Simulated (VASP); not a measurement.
# RbLuO2 (R-3m) in VASP: a series of runs

Runs on RbLuO2. Level: PBEsol. Tasks: single point.

All numbers are computed with VASP 6.6.1; they aren't measurements. Logs are shortened: lines on timing, memory, paths and dates and some standing lists are left out, and cuts for length are marked.

### 1 The cell of the first run

The structure is trigonal, space group R-3m (No. 166). The conventional cell has a = 3.353 Å, b = 3.353 Å, c = 19.056 Å, α = 90.00°, β = 90.00°, γ = 120.00°. Rb (site symmetry -3m) has 6 O at 2.82 Å and 6 Rb at 3.35 Å within 3.7 Å. Within 3.0 Å of Lu (site symmetry -3m) lie 6 O at 2.24 Å. Within 3.0 Å of O (site symmetry 3m) lie 3 Lu at 2.24 Å and 3 Rb at 2.82 Å and 3 O at 2.97 Å.

### 2 Single point, PBEsol

Contents of INCAR:

```
  PREC = Accurate
  ENCUT = 520
  EDIFF = 1E-7
  ISMEAR = 0
  SIGMA = 0.01
  LREAL = False
  LASPH = True
  NELM = 100
  ALGO = Normal
  ISIF = 2
  LWAVE = False
  LCHARG = False
  GGA = PS
  NBANDS = 31
```

Contents of KPOINTS:

```
Automatic mesh
0
Gamma
  9 9 9
```

Contents of POSCAR:

```
RbLuO2
1.0
    1.6767165057      0.9680525600      6.3519844930
   -1.6767165057      0.9680525600      6.3519844930
    0.0000000000     -1.9361056177      6.3519844172
Rb Lu O
1 1 2
Direct
    1.0000000000      0.0000000000      0.0000000000
    0.5000000000      0.5000000000      0.5000000000
    0.2257483981      0.2257483981      0.2257483981
    0.7742516019      0.7742516019      0.7742516019
```

Potentials or basis: VASP PAW PBE potentials, release 64 (Rb_sv, Lu, O).

Run with:

```
$ cat potpaw_PBE.64/Rb_sv/POTCAR potpaw_PBE.64/Lu/POTCAR potpaw_PBE.64/O/POTCAR > POTCAR
$ mpirun -np 1 vasp_std > vasp.out
```

OUTCAR:

```text
PREC = Accurate
   ENCUT = 520
   EDIFF = 1E-7
   ISMEAR = 0
   LREAL = False
   LASPH = True
   NELM = 100
   ISIF = 2
   GGA = PS

 ion  position               nearest neighbor table
   1  0.000  0.000  0.000-   4 2.82   4 2.82   3 2.82   3 2.82   4 2.82   3 2.82   2 3.72   2 3.72
                             2 3.72   2 3.72   2 3.72   2 3.72
   2  0.500  0.500  0.500-   3 2.24   4 2.24   3 2.24   3 2.24   4 2.24   4 2.24   1 3.72   1 3.72
                             1 3.72   1 3.72   1 3.72   1 3.72
   3  0.226  0.226  0.226-   2 2.24   2 2.24   2 2.24   1 2.82   1 2.82   1 2.82
   4  0.774  0.774  0.774-   2 2.24   2 2.24   2 2.24   1 2.82   1 2.82   1 2.82

  LATTYP: Found a trigonal (rhomboedric) cell.
 ALAT       =     6.6404977975
 COS(alpha) =     0.8724888975

  Lattice vectors:

 A1 = (   1.6767165057,   0.9680525600,   6.3519844930)
 A2 = (  -1.6767165057,   0.9680525600,   6.3519844930)
 A3 = (   0.0000000000,  -1.9361056177,   6.3519844172)

Analysis of symmetry for initial positions (statically):
=====================================================================
 Subroutine PRICEL returns:
 Original cell was already a primitive cell.

 Routine SETGRP: Setting up the symmetry group for a
 trigonal (rhombohedral) supercell.

 Subroutine GETGRP returns: Found 12 space group operations
 (whereof 12 operations were pure point group operations)
 out of a pool of 12 trial point group operations.

The static configuration has the point symmetry D_3d.

Analysis of symmetry for dynamics (positions and initial velocities):
=====================================================================
 Subroutine PRICEL returns:
 Original cell was already a primitive cell.

 Routine SETGRP: Setting up the symmetry group for a
 trigonal (rhombohedral) supercell.

 Subroutine GETGRP returns: Found 12 space group operations
 (whereof 12 operations were pure point group operations)
 out of a pool of 12 trial point group operations.

The dynamic configuration has the point symmetry D_3d.

 Subroutine INISYM returns: Found 12 space group operations
 (whereof 12 operations are pure point group operations),
 and found     1 'primitive' translations

----------------------------------------------------------------------------------------

                                     Primitive cell

  volume of cell :      61.8613

  direct lattice vectors                    reciprocal lattice vectors
     1.676716506  0.968052560  6.351984493     0.298201872  0.172166929  0.052477043
    -1.676716506  0.968052560  6.351984493    -0.298201872  0.172166929  0.052477043
     0.000000000 -1.936105618  6.351984417     0.000000000 -0.344333863  0.052477029

  length of vectors
     6.640497798  6.640497798  6.640497798     0.348309701  0.348309701  0.348309701

  position of ions in fractional coordinates (direct lattice)
     0.000000000  0.000000000  0.000000000
     0.500000000  0.500000000  0.500000000
     0.225748398  0.225748398  0.225748398
     0.774251602  0.774251602  0.774251602

  ion indices of the primitive-cell ions
   primitive index   ion index
                 1           1
                 2           2
                 3           3
                 4           4

----------------------------------------------------------------------------------------

 KPOINTS: Automatic mesh

Automatic generation of k-mesh.
 Grid dimensions read from file:
 generate k-points for:    9    9    9

 Generating k-lattice:

  Cartesian coordinates                     Fractional coordinates (reciprocal lattice)
     0.033133541  0.019129659  0.005830783     0.111111111  0.000000000  0.000000000
    -0.033133541  0.019129659  0.005830783     0.000000000  0.111111111  0.000000000
     0.000000000 -0.038259318  0.005830781     0.000000000  0.000000000  0.111111111

  Length of vectors
     0.038701078  0.038701078  0.038701078

  Shift w.r.t. Gamma in fractional coordinates (k-lattice)
     0.000000000  0.000000000  0.000000000

 Subroutine IBZKPT returns following result:
 ===========================================

 Found     85 irreducible k-points:

 Following reciprocal coordinates:
            Coordinates               Weight
  0.000000  0.000000  0.000000      1.000000
  0.111111  0.000000  0.000000      6.000000
  0.222222 -0.000000  0.000000      6.000000
  0.333333 -0.000000 -0.000000      6.000000
  0.444444 -0.000000  0.000000      6.000000
  0.111111  0.111111  0.000000      6.000000
[... 16 lines left out ...]
 -0.333333  0.333333  0.000000      6.000000
  0.444444  0.444444  0.000000      6.000000
 [... further k-points ...]
   k-points           NKPTS =     85   k-points in BZ     NKDIM =     85   number of bands    NBANDS=     31
   number of dos      NEDOS =    301   number of ions     NIONS =      4
   total plane-waves  NPLWV = 125000
   dimension x,y,z NGX =    50 NGY =   50 NGZ =   50
   dimension x,y,z NGXF=   100 NGYF=  100 NGZF=  100
   ions per type =               1   1   2
   NGX,Y,Z   is equivalent  to a cutoff of  12.52, 12.52, 12.52 a.u.
   NGXF,Y,Z  is equivalent  to a cutoff of  25.04, 25.04, 25.04 a.u.
 SYSTEM =  unknown system
   PREC   = accura    normal or accurate (medium, high low for compatibility)
   ISTART =      0    job   : 0-new  1-cont  2-samecut
   ICHARG =      2    charge: 1-file 2-atom 10-const
   ISPIN  =      1    spin polarized calculation?
   LNONCOLLINEAR =      F non collinear calculations
   LSORBIT =      F    spin-orbit coupling
   LASPH  =      T    aspherical Exc in radial PAW
   ENCUT  =  520.0 eV  38.22 Ry    6.18 a.u.  12.35 12.35 12.35*2*pi/ulx,y,z
   NELM   =    100;   NELMIN=  2; NELMDL= -5     # of ELM steps
   EDIFF  = 0.1E-06   stopping-criterion for ELM
   LREAL  =      F    real-space projection
   EDIFFG = 0.1E-05   stopping-criterion for IOM
   NSW    =      0    number of steps for IOM
   IBRION =     -1    ionic relax: 0-MD 1-quasi-New 2-CG
   NFREE  =      0    steps in history (QN), initial steepest desc. (CG)
   ISIF   =      2    stress and relaxation
   ISYM   =      2    0-nonsym 1-usesym 2-fastsym
   POTIM  = 0.5000    time-step for ionic-motion
   TEBEG  =    0.0;   TEEND  =   0.0 temperature during run
   PSTRESS=    0.0 pullay stress
   NELECT =      46.0000    total number of electrons
   NUPDOWN=      -1.0000    fix difference up-down
   EMIN   =  10.00;   EMAX   =-10.00  energy-range for DOS
   EFERMI =   0.00;   METHOD = LEGACY
   ISMEAR =     0;   SIGMA  =   0.01  broadening in eV -4-tet -1-fermi 0-gaus
   EFERMI_NEDOS =   21; number of points for ismear=-14 and -15
   IALGO  =     38    algorithm
   IMIX   =      4    mixing-type and parameters
     AMIX     =   0.40;   BMIX     =  1.00
     AMIX_MAG =   1.60;   BMIX_MAG =  1.00
  volume/ion in A,a.u.               =      15.47       104.37
  Fermi-wavevector in a.u.,A,eV,Ry     =   1.483159  2.802764 29.929554  2.199760
  Thomas-Fermi vector in A             =   2.596855
   LORBIT       =      0    0 simple, 1 ext, 2 COOP (PROOUT), +10 PAW based schemes
   GGA     = PS    functional components
   LHFCALC =     F    Hartree Fock is set to
   AEXX    =    0.0000 exact exchange contribution
   IVDW    =     0    specifies the selected vdW correction
   LEPSILON=     F    determine dielectric tensor
   LRPA    =     F    only Hartree local field effects (RPA)
 non-spin polarized calculation
 Gauss-broadening in eV      SIGMA  =   0.01
  energy-cutoff  :      520.00
  volume of cell :       61.86
 maximum number of plane-waves:      1691
 NGX is ok and might be reduce to    50
   NGX = 25   NGY = 25   NGZ = 25

 number of electron      46.0000005 magnetization

 Free energy of the ion-electron system (eV)
  ---------------------------------------------------
  ext. energy  EPLUGINS =         0.00000000
  ---------------------------------------------------
  free energy    TOTEN  =       -27.32442991 eV

  energy without entropy =      -27.32442991  energy(sigma->0) =      -27.32442991

 E-fermi :   1.7522     XC(G=0): -11.0403

 val. band max:        1.5759873982   @ k =   0.0000   0.0000   0.0000
 cond. band min:       4.8133317338   @ k =  -0.4444  -0.4444   0.1111
 fundamental gap:      3.2373443356
 Fermi energy:         1.7522180817

 k-point     1 :       0.0000    0.0000    0.0000
  band No.  band energies     occupation
      1     -51.5843      2.00000
      2     -24.3742      2.00000
      3     -22.7210      2.00000
      4     -22.0876      2.00000
      5     -22.0876      2.00000
      6     -14.8107      2.00000
[... 23 lines left out ...]
     30      10.0915      0.00000
     31      10.1297      0.00000

 k-point     2 :       0.1111    0.0000    0.0000
  band No.  band energies     occupation
      1     -51.5801      2.00000
      2     -24.3325      2.00000
      3     -22.6920      2.00000
      4     -22.2017      2.00000
      5     -22.1059      2.00000
      6     -14.6704      2.00000
[... 23 lines left out ...]
     30      10.4637      0.00000
     31      10.8830      0.00000

 k-point     3 :       0.2222   -0.0000    0.0000
  band No.  band energies     occupation
      1     -51.5694      2.00000
      2     -24.2241      2.00000
      3     -22.6232      2.00000
      4     -22.4666      2.00000
      5     -22.1517      2.00000
      6     -14.3661      2.00000
[... 23 lines left out ...]
     30      10.5278      0.00000
     31      11.5095      0.00000

 k-point     4 :       0.3333   -0.0000   -0.0000
  band No.  band energies     occupation
      1     -51.5573      2.00000
      2     -24.0959      2.00000
      3     -22.7690      2.00000
      4     -22.5154      2.00000
      5     -22.2032      2.00000
      6     -14.3522      2.00000
[... 635 lines left out ...]
     30      11.3016      0.00000
     31      11.9827      0.00000

 k-point    23 :      -0.3333    0.3333    0.0000
  band No.  band energies     occupation
      1     -51.5437      2.00000
      2     -23.9442      2.00000
      3     -22.6789      2.00000
      4     -22.6772      2.00000
      5     -22.4300      2.00000
      6     -13.9709      2.00000
[... 23 lines left out ...]
     30      11.0221      0.00000
     31      12.0642      0.00000

 k-point    24 :       0.4444    0.4444    0.0000
  band No.  band energies     occupation
      1     -51.5493      2.00000
      2     -24.0053      2.00000
      3     -22.9436      2.00000
      4     -22.4605      2.00000
      5     -22.2366      2.00000
      6     -14.4210      2.00000
[... 23 lines left out ...]
     30      12.2779      0.00000
     31      12.4008      0.00000

 [... further k-points ...]

------------------------ aborting loop because EDIFF is reached ----------------------------------------

  FORCE on cell =-STRESS in cart. coord.  units (eV):
  Direction    XX          YY          ZZ          XY          YZ          ZX
  --------------------------------------------------------------------------------------
  -------------------------------------------------------------------------------------
  Total        1.4675475      1.4675475      1.3948623      0.0000000      0.0000000      0.0000000
  in kB       38.0087360     38.0087360     36.1262245      0.0000000      0.0000000      0.0000000
  external PRESSURE =      37.3812322 kB  Pullay stress =       0.0000000 kB

 VOLUME and BASIS-vectors are now :
 -----------------------------------------------------------------------------
  energy-cutoff  :      520.00
  volume of cell :       61.86
      direct lattice vectors                 reciprocal lattice vectors
     1.676716506  0.968052560  6.351984493     0.298201872  0.172166929  0.052477043
    -1.676716506  0.968052560  6.351984493    -0.298201872  0.172166929  0.052477043
     0.000000000 -1.936105618  6.351984417     0.000000000 -0.344333863  0.052477029

 POSITION                                       TOTAL-FORCE (eV/Angst)
 -----------------------------------------------------------------------------------
      0.00000      0.00000      0.00000         0.000000     -0.000000      0.000000
      0.00000     -0.00000      9.52798         0.000000     -0.000000      0.000000
      0.00000     -0.00000      4.30185         0.000000     -0.000000      0.056761
      0.00000     -0.00000     14.75410         0.000000      0.000000     -0.056761
 -----------------------------------------------------------------------------------
    total drift:                                0.000000      0.000000      0.000000

  FREE ENERGIE OF THE ION-ELECTRON SYSTEM (eV)
  ---------------------------------------------------
  free  energy   TOTEN  =       -27.3244299138 eV

  energy  without entropy=      -27.3244299138  energy(sigma->0) =      -27.32442991
```

Wall time 6.4 min (1 thread of Intel Xeon Platinum 8559C (Emerald Rapids), shared host); peak memory 0.47 GiB.

What came out:

```yaml
Free_energy: -27.3244 eV
Pressure: 3.7 GPa
Largest_force: 0.057 eV/Å
Band_gap_on_the_k_mesh: 3.24 eV, indirect (least direct gap 3.55 eV)
```

Forces in eV/Å, atoms in the order of the input:
```
Rb   0.000  0.000  0.000
Lu   0.000  0.000  0.000
O    0.000  0.000  0.057
O    0.000  0.000 -0.057
```

Caveat: the PAW data sets were made with another functional, which shifts forces and pressure a little; spin-orbit coupling is left out, which moves the levels of the heavy elements. A k mesh can miss the band edges.

### 3 Single point, PBEsol

This run uses another cell than the first one, of 16.42 Å³/atom, 1.062 times its volume.

Contents of INCAR:

```
SYSTEM = RbLuO2
PREC = Accurate
ENCUT = 520
EDIFF = 1E-7
ISMEAR = 0
SIGMA = 0.01
LREAL = .False.
LASPH = .True.
NELM = 80
ALGO = Normal
ISIF = 2
LWAVE = .False.
LCHARG = .True.
GGA = PS
LELF = .True.
LVHAR = .True.
NBANDS = 31
```

Contents of KPOINTS:

```
regular mesh
0
Gamma
  9 9 9
  0 0 0
```

Contents of POSCAR:

```
RbLuO2
1.0
    1.7073212809      0.9857222312      6.5052455085
   -1.7073212809      0.9857222312      6.5052455085
    0.0000000000     -1.9714449722      6.5052454313
Rb Lu O
1 1 2
Direct
    1.0000000000      0.0000000000      0.0000000000
    0.5000000000      0.5000000000      0.5000000000
    0.2242739927      0.2242739927      0.2242739927
    0.7757260073      0.7757260073      0.7757260073
```

Potentials or basis: VASP PAW PBE potentials, release 64 (Rb_sv, Lu, O).

Run with:

```
$ cat potpaw_PBE.64/Rb_sv/POTCAR potpaw_PBE.64/Lu/POTCAR potpaw_PBE.64/O/POTCAR > POTCAR
$ mpirun -np 1 vasp_std > vasp.out
```

Wall time 7.7 min (1 thread of Intel Xeon Platinum 8559C (Emerald Rapids), shared host); peak memory 0.53 GiB.

It converged, with:

| Property | Result |
| --- | --- |
| Free energy | -27.3415 eV |
| Pressure | -2.0 GPa |
| Largest force | 0.052 eV/Å |
| Band gap on the k mesh | 3.24 eV, direct |

Forces on the atoms (eV/Å):
```
Rb   0.000  0.000  0.000
Lu   0.000  0.000  0.000
O    0.000  0.000  0.052
O    0.000  0.000 -0.052
```

Stress tensor (GPa, compression positive):
```
-1.90  0.00  0.00
 0.00 -1.90  0.00
 0.00  0.00 -2.07
```

Levels at points of the mesh, in eV from the valence-band top:
| k point | band 21 | band 22 | band 23 | band 24 | band 25 | band 26 |
| --- | --- | --- | --- | --- | --- | --- |
| (0.00, 0.00, 0.00) | -0.10 | 0.00 | 0.00 | 3.24 | 4.92 | 6.19 |

Caveat: the PAW data sets were made with another functional, which shifts forces and pressure a little; spin-orbit coupling is left out, which moves the levels of the heavy elements. A hybrid or GW would open this gap; PBEsol tends to underestimate it.
